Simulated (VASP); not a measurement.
# Si (P-6m2) in VASP: further runs

Si is run at these levels: LDA; tasks: single point.

All numbers are computed with VASP 6.6.1; they aren't measurements. Logs are shortened: lines on timing, memory, paths and dates and some standing lists are left out, and cuts for length are marked.

## Step 1: The cell of the first run

Symmetry: P-6m2, No. 187, hexagonal system. The conventional cell has a = 3.802 Å, b = 3.802 Å, c = 12.278 Å, α = 90.00°, β = 90.00°, γ = 120.00°. Within 3.1 Å of Si (site symmetry 3m) lie 4 Si at 2.33 to 2.35 Å. Si (site symmetry 3m) has 4 Si at 2.33 to 2.35 Å within 3.1 Å. Within 2.7 Å of Si (site symmetry 3m) lie 4 Si at 2.05 to 2.33 Å. Si (site symmetry 3m) has 4 Si at 2.33 to 2.35 Å within 3.1 Å.

## Step 2: Single point, LDA

The input, INCAR:

```
PREC = Accurate
ENCUT = 520
EDIFF = 1E-6
ISMEAR = 0
SIGMA = 0.03
LREAL = False
LASPH = True
NELM = 60
ALGO = Normal
ISIF = 2
LWAVE = False
LCHARG = True
LELF = True
LVHAR = True
NBANDS = 26
```

The input, KPOINTS:

```
regular mesh
0
Gamma
  10 10 3
```

The input, POSCAR:

```
Si
1.0
   -3.8019754850      0.0000000000      0.0000000000
   -1.9009877425     -3.2926073546      0.0000000000
    0.0000000000      0.0000000000     12.2782403681
Si
8
Direct
    0.3333333333      0.3333333333      0.6725576247
    0.3333333333      0.3333333333      0.1603408904
    0.6666666667      0.6666666667      0.9286659919
    0.6666666667      0.6666666667      0.4164492576
    0.3333333333      0.3333333333      0.8640925781
    0.3333333333      0.3333333333      0.3518758438
    0.6666666667      0.6666666667      0.0957674767
    0.6666666667      0.6666666667      0.6079842110
```

Potentials or basis: VASP PAW LDA potentials, release 64 (Si).

Command:

```bash
$ cat potpaw_LDA.64/Si/POTCAR > POTCAR
$ mpirun -np 1 vasp_std > vasp.out
```

OUTCAR:

```text
PREC = Accurate
   ENCUT = 520
   EDIFF = 1E-6
   ISMEAR = 0
   LREAL = False
   LASPH = True
   NELM = 60
   ISIF = 2

 ion  position               nearest neighbor table
   1  0.333  0.333  0.673-   8 2.33   8 2.33   8 2.33   5 2.35
   2  0.333  0.333  0.160-   7 2.33   7 2.33   7 2.33   6 2.35
   3  0.667  0.667  0.929-   7 2.05   5 2.33   5 2.33   5 2.33
   4  0.667  0.667  0.416-   6 2.33   6 2.33   6 2.33   8 2.35
   5  0.333  0.333  0.864-   3 2.33   3 2.33   3 2.33   1 2.35
   6  0.333  0.333  0.352-   4 2.33   4 2.33   4 2.33   2 2.35
   7  0.667  0.667  0.096-   3 2.05   2 2.33   2 2.33   2 2.33
   8  0.667  0.667  0.608-   1 2.33   1 2.33   1 2.33   4 2.35

  LATTYP: Found a hexagonal cell.
 ALAT       =     3.8019754850
 C/A-ratio  =     3.2294370167

  Lattice vectors:

 A1 = (   1.9009877425,   3.2926073546,   0.0000000000)
 A2 = (  -3.8019754850,   0.0000000000,   0.0000000000)
 A3 = (   0.0000000000,   0.0000000000,  12.2782403681)

Analysis of symmetry for initial positions (statically):
=====================================================================
 Subroutine PRICEL returns:
 Original cell was already a primitive cell.

 Routine SETGRP: Setting up the symmetry group for a
 hexagonal supercell.

 Subroutine GETGRP returns: Found 12 space group operations
 (whereof  6 operations were pure point group operations)
 out of a pool of 24 trial point group operations.

The static configuration has the point symmetry C_3v.
 The point group associated with its full space group is D_3h.

Analysis of symmetry for dynamics (positions and initial velocities):
=====================================================================
 Subroutine PRICEL returns:
 Original cell was already a primitive cell.

 Routine SETGRP: Setting up the symmetry group for a
 hexagonal supercell.

 Subroutine GETGRP returns: Found 12 space group operations
 (whereof  6 operations were pure point group operations)
 out of a pool of 24 trial point group operations.

The dynamic configuration has the point symmetry C_3v.
 The point group associated with its full space group is D_3h.

 Subroutine INISYM returns: Found 12 space group operations
 (whereof  6 operations are pure point group operations),
 and found     1 'primitive' translations

----------------------------------------------------------------------------------------

                                     Primitive cell
[... 102 lines left out ...]
   NELM   =     60;   NELMIN=  2; NELMDL= -5     # of ELM steps
   EDIFF  = 0.1E-05   stopping-criterion for ELM
   LREAL  =      F    real-space projection
   EDIFFG = 0.1E-04   stopping-criterion for IOM
   NSW    =      0    number of steps for IOM
   IBRION =     -1    ionic relax: 0-MD 1-quasi-New 2-CG
   NFREE  =      0    steps in history (QN), initial steepest desc. (CG)
   ISIF   =      2    stress and relaxation
   ISYM   =      2    0-nonsym 1-usesym 2-fastsym
   POTIM  = 0.5000    time-step for ionic-motion
   TEBEG  =    0.0;   TEEND  =   0.0 temperature during run
   PSTRESS=    0.0 pullay stress
   NELECT =      32.0000    total number of electrons
   NUPDOWN=      -1.0000    fix difference up-down
   EMIN   =  10.00;   EMAX   =-10.00  energy-range for DOS
   EFERMI =   0.00;   METHOD = LEGACY
   ISMEAR =     0;   SIGMA  =   0.03  broadening in eV -4-tet -1-fermi 0-gaus
   EFERMI_NEDOS =   21; number of points for ismear=-14 and -15
   IALGO  =     38    algorithm
   IMIX   =      4    mixing-type and parameters
     AMIX     =   0.40;   BMIX     =  1.00
     AMIX_MAG =   1.60;   BMIX_MAG =  1.00
  volume/ion in A,a.u.               =      19.21       129.66
  Fermi-wavevector in a.u.,A,eV,Ry     =   0.970278  1.833560 12.809071  0.941440
  Thomas-Fermi vector in A             =   2.100400
   LORBIT       =      0    0 simple, 1 ext, 2 COOP (PROOUT), +10 PAW based schemes
   GGA     = CA    functional components
   LHFCALC =     F    Hartree Fock is set to
   AEXX    =    0.0000 exact exchange contribution
   IVDW    =     0    specifies the selected vdW correction
   LEPSILON=     F    determine dielectric tensor
   LRPA    =     F    only Hartree local field effects (RPA)
 non-spin polarized calculation
 Gauss-broadening in eV      SIGMA  =   0.03
  energy-cutoff  :      520.00
  volume of cell :      153.70
 maximum number of plane-waves:      4163
   NGX = 15   NGY = 15   NGZ = 45

 number of electron      31.9999998 magnetization

 Free energy of the ion-electron system (eV)
  ---------------------------------------------------
  ext. energy  EPLUGINS =         0.00000000
  ---------------------------------------------------
  free energy    TOTEN  =       -46.99105739 eV

  energy without entropy =      -46.99078367  energy(sigma->0) =      -46.99092053

 E-fermi :   6.5367     XC(G=0):  -9.7518

 val. band max:        6.3434527758   @ k =   0.0000   0.0000   0.3333
 cond. band min:       6.5398328425   @ k =   0.0000   0.0000   0.0000
 fundamental gap:      0.1963800667
 Fermi energy:         6.5367142637

 k-point     1 :       0.0000    0.0000    0.0000
  band No.  band energies     occupation
      1      -6.2033      2.00000
      2      -5.3192      2.00000
      3      -5.0434      2.00000
      4      -3.4483      2.00000
      5      -1.1199      2.00000
      6       1.9923      2.00000
[... 685 lines left out ...]
     25      10.2193      0.00000
     26      11.1570      0.00000

 [... further k-points ...]
[... 5 lines left out ...]
  --------------------------------------------------------------------------------------
  -------------------------------------------------------------------------------------
  Total        0.0769042      0.0769042     10.8276046      0.0000000      0.0000000      0.0000000
  in kB        0.8016327      0.8016327    112.8645574      0.0000000      0.0000000      0.0000000
  external PRESSURE =      38.1559409 kB  Pullay stress =       0.0000000 kB

 VOLUME and BASIS-vectors are now :
 -----------------------------------------------------------------------------
  energy-cutoff  :      520.00
  volume of cell :      153.70
      direct lattice vectors                 reciprocal lattice vectors
    -3.801975485  0.000000000  0.000000000    -0.263021159  0.151855337  0.000000000
    -1.900987742 -3.292607355  0.000000000     0.000000000 -0.303710674  0.000000000
     0.000000000  0.000000000 12.278240368     0.000000000  0.000000000  0.081444895

 POSITION                                       TOTAL-FORCE (eV/Angst)
 -----------------------------------------------------------------------------------
     -1.90099     -1.09754      8.25782        -0.000000     -0.000000      0.010541
     -1.90099     -1.09754      1.96870         0.000000      0.000000      0.413741
     -3.80198     -2.19507     11.40238        -0.000000     -0.000000     -4.515617
     -3.80198     -2.19507      5.11326         0.000000      0.000000      0.009272
     -1.90099     -1.09754     10.60954         0.000000      0.000000     -0.413741
     -1.90099     -1.09754      4.32042        -0.000000     -0.000000     -0.010541
     -3.80198     -2.19507      1.17586         0.000000      0.000000      4.515617
     -3.80198     -2.19507      7.46498         0.000000      0.000000     -0.009272
 -----------------------------------------------------------------------------------
    total drift:                               -0.000000     -0.000000      0.000002

  FREE ENERGIE OF THE ION-ELECTRON SYSTEM (eV)
  ---------------------------------------------------
  free  energy   TOTEN  =       -46.9910573853 eV

  energy  without entropy=      -46.9907836690  energy(sigma->0) =      -46.99092053
```

OSZICAR:

```text
N       E                     dE             d eps       ncg     rms          rms(c)
DAV:   1     0.669277263348E+02    0.66928E+02   -0.12232E+04  1456   0.102E+03
DAV:   2    -0.424995060304E+02   -0.10943E+03   -0.10129E+03  1846   0.152E+02
DAV:   3    -0.481427861606E+02   -0.56433E+01   -0.55435E+01  1928   0.322E+01
DAV:   4    -0.482441029263E+02   -0.10132E+00   -0.10098E+00  1848   0.538E+00
DAV:   5    -0.482464901099E+02   -0.23872E-02   -0.23857E-02  1944   0.761E-01    0.108E+01
DAV:   6    -0.473522312011E+02    0.89426E+00   -0.50467E-01  1726   0.302E+00    0.645E+00
DAV:   7    -0.469951558929E+02    0.35708E+00   -0.95536E-01  1594   0.375E+00    0.658E-01
DAV:   8    -0.469915393299E+02    0.36166E-02   -0.62759E-02  1788   0.127E+00    0.507E-01
DAV:   9    -0.469912527327E+02    0.28660E-03   -0.64968E-03  1800   0.349E-01    0.163E-01
DAV:  10    -0.469910179973E+02    0.23474E-03   -0.11959E-03  1664   0.143E-01    0.685E-02
DAV:  11    -0.469910537911E+02   -0.35794E-04   -0.13252E-04  1894   0.537E-02    0.390E-02
DAV:  12    -0.469910576773E+02   -0.38862E-05   -0.64177E-06  1794   0.132E-02    0.103E-02
DAV:  13    -0.469910573853E+02    0.29199E-06   -0.19079E-06  1426   0.692E-03
   1 F= -.46991057E+02 E0= -.46990921E+02  d E =-.273716E-03
```

Run time: 42 s. Hardware: 1 thread of Intel Xeon 6975P-C (Granite Rapids), shared host; peak memory 0.24 GiB.

Results:

```
Free energy   : -46.9911 eV
Pressure      : 3.8 GPa
Largest force : 4.516 eV/Å
```

Forces on the atoms (eV/Å):
```
Si   0.000  0.000  0.011
Si   0.000  0.000  0.414
Si   0.000  0.000 -4.516
Si   0.000  0.000  0.009
Si   0.000  0.000 -0.414
Si   0.000  0.000 -0.011
Si   0.000  0.000  4.516
Si   0.000  0.000 -0.009
```

Levels at points of the mesh, in eV from the Fermi level:
```csv
k point,band 14,band 15,band 16,band 17,band 18,band 19
"(0.00, 0.00, 0.00)",-0.57,0.00,0.00,0.70,1.51,1.64
"(0.50, 0.00, 0.00)",-2.50,-2.42,-1.46,0.01,0.63,0.85
```

Caveat: forces of over 1 eV/Å act on the atoms, so gaps and moduli don't describe the material at rest.

## Step 3: Single point, LDA

This run uses another cell than the first one, of 20.07 Å³/atom, 1.045 times its volume.

The input, INCAR:

```
SYSTEM = Si
ALGO = Normal ; EDIFF = 1E-6
ENCUT = 520 ; GGA = CA
ISIF = 2 ; ISMEAR = 0
LASPH = .True. ; LCHARG = .True.
LELF = .True. ; LREAL = .False.
LVHAR = .True. ; LWAVE = .False.
NBANDS = 26 ; NELM = 80
PREC = Accurate ; SIGMA = 0.03
```

The input, KPOINTS:

```
k-points
0
Gamma
  10 10 3
  0 0 0
```

The input, POSCAR:

```
Si
1.0
   -3.8019754850      0.0000000000      0.0000000000
   -1.9009877425     -3.2926073546      0.0000000000
    0.0000000000      0.0000000000     12.8282403681
Si
8
Direct
    0.3333333333      0.3333333333      0.6437222831
    0.3333333333      0.3333333333      0.1534664098
    0.6666666667      0.6666666667      0.8888502197
    0.6666666667      0.6666666667      0.3985943465
    0.3333333333      0.3333333333      0.8270453367
    0.3333333333      0.3333333333      0.3367894634
    0.6666666667      0.6666666667      0.0916615268
    0.6666666667      0.6666666667      0.5819174001
```

Potentials or basis: VASP PAW LDA potentials, release 64 (Si).

Command:

```bash
$ cat potpaw_LDA.64/Si/POTCAR > POTCAR
$ mpirun -np 1 vasp_std > vasp.out
```

It took 43 s on 1 thread of Intel Xeon 6975P-C (Granite Rapids), shared host; peak memory 0.24 GiB.

Results (log left out):

```
Free energy            : -47.3984 eV
Pressure               : -1.2 GPa
Largest force          : 1.169 eV/Å
Band gap on the k mesh : 0.39 eV
```

Forces in eV/Å, atoms in the order of the input:
```
Si   0.000  0.000 -0.016
Si   0.000  0.000 -0.215
Si   0.000  0.000  1.169
Si   0.000  0.000 -0.005
Si   0.000  0.000  0.215
Si   0.000  0.000  0.016
Si   0.000  0.000 -1.169
Si   0.000  0.000  0.005
```

Stress tensor (GPa, compression positive):
```
 0.02  0.00  0.00
 0.00  0.02  0.00
 0.00  0.00 -3.79
```

Levels at points of the mesh, in eV from the valence-band top:
| k point | band 13 | band 14 | band 15 | band 16 | band 17 | band 18 | band 19 | band 20 |
| --- | --- | --- | --- | --- | --- | --- | --- | --- |
| (0.00, 0.00, 0.00) | -0.75 | -0.28 | 0.00 | 0.00 | 1.14 | 1.71 | 1.97 | 2.05 |
| (0.50, 0.00, 0.00) | -2.46 | -2.28 | -2.27 | -1.47 | 0.39 | 0.72 | 0.95 | 1.39 |

Caveat: forces of over 1 eV/Å act on the atoms, so gaps and moduli don't describe the material at rest.

## Step 4: Single point, LDA

This run uses another cell than the first one, of 20.46 Å³/atom, 1.065 times its volume.

The input, INCAR:

```
SYSTEM = Si
PREC = Accurate
ENCUT = 520
EDIFF = 1E-7
ISMEAR = 0
SIGMA = 0.03
LREAL = .FALSE.
LASPH = .TRUE.
NELM = 80
ALGO = Normal
ISIF = 2
LWAVE = .FALSE.
LCHARG = .FALSE.
NBANDS = 26
```

The input, KPOINTS:

```
Automatic mesh
0
G
  10 10 3
  0 0 0
```

The input, POSCAR:

```
Si
1.0
   -3.8019754850      0.0000000000      0.0000000000
   -1.9009877425     -3.2926073546      0.0000000000
    0.0000000000      0.0000000000     13.0782403681
Si
8
Direct
    0.3333333333      0.3333333333      0.6314170672
    0.3333333333      0.3333333333      0.1505327887
    0.6666666667      0.6666666667      0.8718592065
    0.6666666667      0.6666666667      0.3909749280
    0.3333333333      0.3333333333      0.8112357684
    0.3333333333      0.3333333333      0.3303514899
    0.6666666667      0.6666666667      0.0899093506
    0.6666666667      0.6666666667      0.5707936291
```

Command:

```bash
$ cat potpaw_LDA.64/Si/POTCAR > POTCAR
$ mpirun -np 1 vasp_std > vasp.out
```

It took 42 s on 1 thread of Intel Xeon 6975P-C (Granite Rapids), shared host; peak memory 0.24 GiB.

It converged, with:

```yaml
Free_energy: -46.9961 eV
Pressure: -1.8 GPa
Largest_force: 1.424 eV/Å
Band_gap_on_the_k_mesh: 0.43 eV, indirect (least direct gap 1.21 eV)
```

Forces in eV/Å, atoms in the order of the input:
```
Si   0.000  0.000 -0.041
Si   0.000  0.000 -0.362
Si   0.000  0.000  1.424
Si   0.000  0.000 -0.012
Si   0.000  0.000  0.362
Si   0.000  0.000  0.041
Si   0.000  0.000 -1.424
Si   0.000  0.000  0.012
```

Stress tensor (GPa, compression positive):
```
-0.01  0.00  0.00
 0.00 -0.01  0.00
 0.00  0.00 -5.23
```

Levels at points of the mesh, in eV from the valence-band top:
```tsv
k point	band 14	band 15	band 16	band 17	band 18	band 19
(0.00, 0.00, 0.00)	-0.22	0.00	0.00	1.21	1.41	1.87
(0.50, 0.00, 0.00)	-2.14	-1.99	-1.47	0.46	0.58	1.08
```

Caveat: forces of over 1 eV/Å act on the atoms, so gaps and moduli don't describe the material at rest. A k mesh can miss the band edges.

[end of part 1 of 2]
